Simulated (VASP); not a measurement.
ScSi, 4 atoms in the cell. Symmetry: Cmcm, No. 63, orthorhombic system. The conventional cell has a = 3.994 Å, b = 9.907 Å, c = 3.667 Å, α = 90.00°, β = 90.00°, γ = 90.00°. Sc (site symmetry m2m) is surrounded by 7 Si at 2.77 to 2.95 Å. Si (site symmetry m2m) has 2 Si at 2.43 Å and 5 Sc at 2.77 to 2.78 Å as nearest neighbours. The cell is a database's computed one.

* Program: VASP 6.6.1
* Task: single point
* Functional: PBE
* Potentials or basis: VASP PAW PBE potentials, release 64 (Sc_sv, Si)
* Cutoff: 520 eV
* k mesh: 6 × 6 × 6
* Occupations: gaussian, width 0.1 eV
* Spin: no spin polarisation
* Dipole correction: no
* Further INCAR settings: ALGO = Fast; EDIFF = 1e-07; NBANDS = 23

Potentials or basis: VASP PAW PBE potentials, release 64 (Sc_sv, Si).

The run is started by

```bash
$ cat potpaw_PBE.64/Sc_sv/POTCAR potpaw_PBE.64/Si/POTCAR > POTCAR
$ mpirun -np 1 vasp_std > vasp.out
```

Hardware: 1 thread of Intel(R) Xeon(R) Platinum 8488C (Sapphire Rapids) (shared host).

How long does it take, and how much memory?

It took 120 s on 1 thread of Intel(R) Xeon(R) Platinum 8488C (Sapphire Rapids), with other jobs on the host, peak memory 0.24 GiB. Counts: scf iterations 18, k points 52.
